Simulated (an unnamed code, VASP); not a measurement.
# Cross-check of GaCuCCl4O between VASP and the unnamed code

Wanted: the spread between two codes on one cell, functional and k mesh. The cell is taken from a series of runs on this material, whose earlier steps may have relaxed, scaled, displaced or heated it; both programs get it as it stands.

Method: plane waves, with VASP 6.6.1 beside it; PBE, LDA and PBEsol, in the unnamed code.

### Step 1. Set-up

The cell holds 16 atoms: 2 Ga, 2 Cu, 2 C, 8 Cl and 2 O. Cell: a = 6.877 Å, b = 7.015 Å, c = 8.759 Å, α = 81.0°, β = 69.5°, γ = 85.7°. It derives from GaCuCCl4O.

As a file:

```cif
data_structure
_symmetry_space_group_name_H-M 'P 1'
_symmetry_Int_Tables_number 1
_cell_length_a 6.8769
_cell_length_b 7.0155
_cell_length_c 8.7594
_cell_angle_alpha 80.998
_cell_angle_beta 69.454
_cell_angle_gamma 85.731
_cell_volume 390.75
loop_
_atom_site_label
_atom_site_type_symbol
_atom_site_fract_x
_atom_site_fract_y
_atom_site_fract_z
_atom_site_occupancy
Ga1 Ga 0.20817 0.75741 0.76432 1
Ga2 Ga 0.79183 0.24259 0.23568 1
Cu3 Cu 0.02275 0.73380 0.22036 1
Cu4 Cu 0.97725 0.26620 0.77964 1
C5 C 0.28272 0.77573 0.21435 1
C6 C 0.71728 0.22427 0.78565 1
Cl7 Cl 0.92106 0.75694 0.98890 1
Cl8 Cl 0.07894 0.24306 0.01110 1
Cl9 Cl 0.78522 0.95659 0.38737 1
Cl10 Cl 0.21478 0.04341 0.61263 1
Cl11 Cl 0.84240 0.45601 0.38200 1
Cl12 Cl 0.15760 0.54399 0.61800 1
Cl13 Cl 0.48765 0.69319 0.82196 1
Cl14 Cl 0.51235 0.30681 0.17804 1
O15 O 0.43969 0.81154 0.21842 1
O16 O 0.56031 0.18846 0.78158 1
```

### Step 2. VASP: single point, PBE

A single point takes one fixed geometry, so differences don't come from the geometry; what else differs is listed under the comparison.

Lines of VASP's logs that name or quote its potential files are left out.

The input, INCAR:

```
SYSTEM = GaCuCCl4O
PREC = Accurate
ENCUT = 600
EDIFF = 1E-06
NELM = 120
ISMEAR = -1
SIGMA = 0.02
LREAL = .FALSE.
ALGO = Normal
GGA = PE
NBANDS = 78
LASPH = .TRUE.
LORBIT = 11
LWAVE = .FALSE.
LCHARG = .FALSE.
ISIF = 2
GGA_COMPAT = .FALSE.
EFERMI = MIDGAP
KPAR = 4
```

The input, POSCAR:

```
GaCuCCl4O
1.0
    6.8769000000      0.0000000000      0.0000000000
    0.5222281150      6.9960358808      0.0000000000
    3.0741926905      1.1449101349      8.1219214749
Ga Cu C Cl O
2 2 2 8 2
Direct
    0.2081665666      0.7574132111      0.7643240985
    0.7918334334      0.2425867889      0.2356759015
    0.0227451040      0.7338024064      0.2203571138
    0.9772548960      0.2661975936      0.7796428862
    0.2827240723      0.7757339647      0.2143510568
    0.7172759277      0.2242660353      0.7856489432
    0.9210642142      0.7569372920      0.9889027727
    0.0789357858      0.2430627080      0.0110972273
    0.7852164132      0.9565929156      0.3873724251
    0.2147835868      0.0434070844      0.6126275749
    0.8424017929      0.4560128272      0.3819958627
    0.1575982071      0.5439871728      0.6180041373
    0.4876463372      0.6931938752      0.8219630673
    0.5123536628      0.3068061248      0.1780369327
    0.4396928157      0.8115366937      0.2184202269
    0.5603071843      0.1884633063      0.7815797731
```

The input, KPOINTS:

```
Automatic mesh
0
Gamma
4 4 4
0 0 0
```

PAW data sets: Ga_d, Cu, C, Cl and O (PBE family, release 64).

The run is started by

```console
mpirun -np 4 vasp_std
```

Numbers of over 12 decimals in the logs are rounded to 6 here.

Output:

```text
[banner, memory and clock lines left out]
running    4 mpi-ranks, on    1 nodes
 distrk:  each k-point on    1 cores,    4 groups
 distr:  one band on    1 cores,    1 groups

 POSCAR found type information on POSCAR GaCuC ClO
 POSCAR found :  5 types and      16 ions
 LDA part: xc-table for (Slater+PW92), standard interpolation
 POSCAR, INCAR and KPOINTS ok, starting setup
 FFT: planning ... GRIDC
 FFT: planning ... GRID_SOFT
 FFT: planning ... GRID
 WAVECAR not read
 entering main loop
       N       E                     dE             d eps       ncg     rms          rms(c)
DAV:   1     0.166114047493E+04    0.16611E+04   -0.54929E+04  5880   0.194E+03
DAV:   2     0.312099798423E+03   -0.13490E+04   -0.12686E+04  6112   0.551E+02
DAV:   3    -0.334210413001E+02   -0.34552E+03   -0.33324E+03  6964   0.239E+02
DAV:   4    -0.750125723132E+02   -0.41592E+02   -0.40796E+02  8480   0.868E+01
DAV:   5    -0.763445061425E+02   -0.13319E+01   -0.13243E+01  8736   0.185E+01    0.253E+01
DAV:   6    -0.813855454424E+02   -0.50410E+01   -0.91933E+01  8264   0.128E+02    0.214E+01
DAV:   7    -0.706338633240E+02    0.10752E+02   -0.30753E+01  8744   0.845E+01    0.107E+01
DAV:   8    -0.702201284352E+02    0.41373E+00   -0.15151E+01  8992   0.817E+01    0.710E+00
DAV:   9    -0.701242402522E+02    0.95888E-01   -0.45056E+00  8208   0.283E+01    0.298E+00
DAV:  10    -0.700260234063E+02    0.98217E-01   -0.93011E-01  8848   0.157E+01    0.101E+00
DAV:  11    -0.700337709282E+02   -0.77475E-02   -0.10156E-01  7666   0.131E+00    0.948E-01
DAV:  12    -0.700330200784E+02    0.75085E-03   -0.14281E-02  9504   0.762E-01    0.178E-01
DAV:  13    -0.700329041458E+02    0.11593E-03   -0.32486E-03  7416   0.393E-01    0.206E-01
DAV:  14    -0.700328166648E+02    0.87481E-04   -0.67341E-04  8712   0.197E-01    0.123E-01
DAV:  15    -0.700327685666E+02    0.48098E-04   -0.20296E-04  9562   0.110E-01    0.411E-02
DAV:  16    -0.700327755333E+02   -0.69666E-05   -0.10587E-04  8456   0.133E-01    0.226E-02
DAV:  17    -0.700327738912E+02    0.16421E-05   -0.25569E-05  8524   0.658E-02    0.128E-02
DAV:  18    -0.700327742778E+02   -0.38667E-06   -0.58522E-06  7240   0.207E-02
   1 F= -.70032774E+02 E0= -.70032774E+02  d E =0.000000E+00
```

Hardware: 4 MPI ranks of Intel Xeon 6975P-C (Granite Rapids), shared host.

Parts of OUTCAR (step 2):

```text
ion  position               nearest neighbor table
   1  0.208  0.757  0.764-  13 2.15  10 2.22  12 2.24   7 2.25
   2  0.792  0.243  0.236-  14 2.15   9 2.22  11 2.24   8 2.25
   3  0.023  0.734  0.220-   5 1.81   7 2.35  11 2.37   9 2.43
   4  0.977  0.266  0.780-   6 1.81   8 2.35  12 2.37  10 2.43
   5  0.283  0.776  0.214-  15 1.14   3 1.81
   6  0.717  0.224  0.786-  16 1.14   4 1.81
   7  0.921  0.757  0.989-   1 2.25   3 2.35
   8  0.079  0.243  0.011-   2 2.25   4 2.35
   9  0.785  0.957  0.387-   2 2.22   3 2.43
  10  0.215  0.043  0.613-   1 2.22   4 2.43
  11  0.842  0.456  0.382-   2 2.24   3 2.37
  12  0.158  0.544  0.618-   1 2.24   4 2.37
  13  0.488  0.693  0.822-   1 2.15
  14  0.512  0.307  0.178-   2 2.15
  15  0.440  0.812  0.218-   5 1.14
  16  0.560  0.188  0.782-   6 1.14

  LATTYP: Found a triclinic cell.
 ALAT       =     7.0155000000
 B/A-ratio  =     2.7361616551
 C/A-ratio  =     1.7045614447
 COS(alpha) =     0.0007052773
 COS(beta)  =     0.6584656469
 COS(gamma) =     0.7128867512

 Subroutine GETGRP returns: Found  2 space group operations
 (whereof  2 operations were pure point group operations)

The static configuration has the point symmetry S_2 .

 Found     36 irreducible k-points:

   k-points           NKPTS =     36   k-points in BZ     NKDIM =     36   number of bands    NBANDS=     78

   dimension x,y,z NGX =    56 NGY =   56 NGZ =   70
   dimension x,y,z NGXF=   112 NGYF=  112 NGZF=  140

   ENCUT  =  600.0 eV  44.10 Ry    6.64 a.u.  13.73 14.01 17.49*2*pi/ulx,y,z

   NELECT =     124.0000    total number of electrons

 k-points in reciprocal lattice and weights: Automatic mesh
   0.00000000  0.00000000  0.00000000       0.016
   0.25000000 -0.00000000  0.00000000       0.031
   0.50000000 -0.00000000  0.00000000       0.016
   0.00000000  0.25000000  0.00000000       0.031
   0.25000000  0.25000000  0.00000000       0.031
   0.50000000  0.25000000  0.00000000       0.031
  -0.25000000  0.25000000  0.00000000       0.031
   0.00000000  0.50000000  0.00000000       0.016
   0.25000000  0.50000000  0.00000000       0.031
[...]
0.25000000  0.50000000  0.50000000       0.031
   0.50000000  0.50000000  0.50000000       0.016

 average (electrostatic) potential at core
       1 -69.9633       2 -69.9633       3 -69.6803       4 -69.6803       5 -56.0258
       6 -56.0258       7 -95.0948       8 -95.0948       9 -94.8741      10 -94.8741
      11 -94.9856      12 -94.9856      13 -94.3810      14 -94.3810      15 -77.2366
      16 -77.2366

 E-fermi :   1.5266

 k-point     1 :       0.0000    0.0000    0.0000
  band No.  band energies     occupation
    ...
     58      -0.4857      2.00000
     59      -0.3435      2.00000
     60      -0.2939      2.00000
     61      -0.1999      2.00000
     62      -0.0830      2.00000
     63       3.1205      0.00000
     64       3.4776      0.00000
     65       3.6779      0.00000
     66       3.7191      0.00000
     67       3.8374      0.00000
    ...

 k-point     2 :       0.2500   -0.0000    0.0000
  band No.  band energies     occupation
    ...
     58      -0.4732      2.00000
     59      -0.3486      2.00000
     60      -0.2688      2.00000
     61      -0.1804      2.00000
     62      -0.0835      2.00000
     63       3.1982      0.00000
     64       3.4011      0.00000
     65       3.6205      0.00000
     66       3.7283      0.00000
     67       3.7321      0.00000
    ...

 k-point     3 :       0.5000   -0.0000    0.0000
  band No.  band energies     occupation
    ...
     58      -0.4572      2.00000
     59      -0.3532      2.00000
     60      -0.2538      2.00000
     61      -0.1293      2.00000
     62      -0.1169      2.00000
     63       3.2641      0.00000
     64       3.2938      0.00000
     65       3.6616      0.00000
     66       3.7148      0.00000
     67       3.8413      0.00000
    ...

  Total        3.9022909      2.2099776      2.1144523      0.3705684     -0.1401218      0.1121485
  in kB       16.0002473      9.0613923      8.6697178      1.5194118     -0.5745301      0.4598333
  external PRESSURE =      11.2437858 kB  Pullay stress =       0.0000000 kB

  energy-cutoff  :      600.00
  volume of cell :      390.75
      direct lattice vectors                 reciprocal lattice vectors
     6.876900000  0.000000000  0.000000000     0.145414358 -0.010854642 -0.053510018
     0.522228115  6.996035881  0.000000000     0.000000000  0.142938089 -0.020149329
     3.074192690  1.144910135  8.121921475     0.000000000  0.000000000  0.123123574

 POSITION                                       TOTAL-FORCE (eV/Angst)
 -----------------------------------------------------------------------------------
      4.17676      6.17397      6.20778         0.006184     -0.003463      0.001501
      6.29656      1.96697      1.91414        -0.006184      0.003463     -0.001501
      1.21705      5.38600      1.78972        -0.006919      0.020364     -0.000027
      9.25627      2.75495      6.33220         0.006919     -0.020364      0.000027
      3.00833      5.67248      1.74094        -0.788796     -0.201909     -0.027708
      7.46499      2.46847      6.38098         0.788796      0.201909      0.027708
      9.76944      6.42777      8.03179         0.000530     -0.002361     -0.022906
      0.70388      1.71318      0.09013        -0.000530      0.002361      0.022906
      7.09027      7.13586      3.14621        -0.002444      0.011357     -0.003059
      3.38305      1.00508      4.97571         0.002444     -0.011357      0.003059
      7.20558      3.62763      3.10254        -0.007852     -0.026520      0.005164
      3.26774      4.51331      5.01938         0.007852      0.026520     -0.005164
      6.24237      5.79068      6.67592        -0.023330      0.003607     -0.007060
      4.23095      2.35026      1.44600         0.023330     -0.003607      0.007060
      4.11900      5.92761      1.77399         0.808254      0.198703      0.027145
      6.35432      2.21333      6.34793        -0.808254     -0.198703     -0.027145
 -----------------------------------------------------------------------------------
    total drift:                                0.000000     -0.000000      0.000000

  FREE ENERGIE OF THE ION-ELECTRON SYSTEM (eV)
  ---------------------------------------------------
  free  energy   TOTEN  =       -70.0327742778 eV

  energy  without entropy=      -70.0327742778  energy(sigma->0) =      -70.03277428

 total charge
# of ion       s       p       d       tot
------------------------------------------
    1        0.769   0.736  10.113  11.619
    2        0.769   0.736  10.113  11.619
    3        0.366   0.372   9.259   9.997
    4        0.366   0.372   9.259   9.997
    5        0.993   1.552   0.000   2.545
    6        0.993   1.552   0.000   2.545
    7        1.600   3.521   0.000   5.121
    8        1.600   3.521   0.000   5.121
    9        1.601   3.518   0.000   5.119
   10        1.601   3.518   0.000   5.119
   11        1.599   3.524   0.000   5.122
   12        1.599   3.524   0.000   5.122
   13        1.603   3.522   0.000   5.125
   14        1.603   3.522   0.000   5.125
   15        1.620   3.542   0.000   5.163
   16        1.620   3.542   0.000   5.163
--------------------------------------------------
tot         20.301  40.576  38.744  99.621

[... 3 further parts left out ...]
```

The run ends at a pressure of 1.12 GPa, with forces up to 0.83 eV/Å.

[end of part 1 of 3]

[Lines on the potential files, build, host, timing and source positions are cut from VASP's logs without a mark.]

[Logs are printed without paths, hosts, clocks, repeated set-up lines and the standing remarks that a program may print on its own settings, such as how far it seeks lower states.]

[Hosts, paths, dates, database ids (printed as entryN), source tags and the programs' standing remarks are cut or masked in the printed files.]

[VASP runs that did not converge can be left out without a line of their own.]
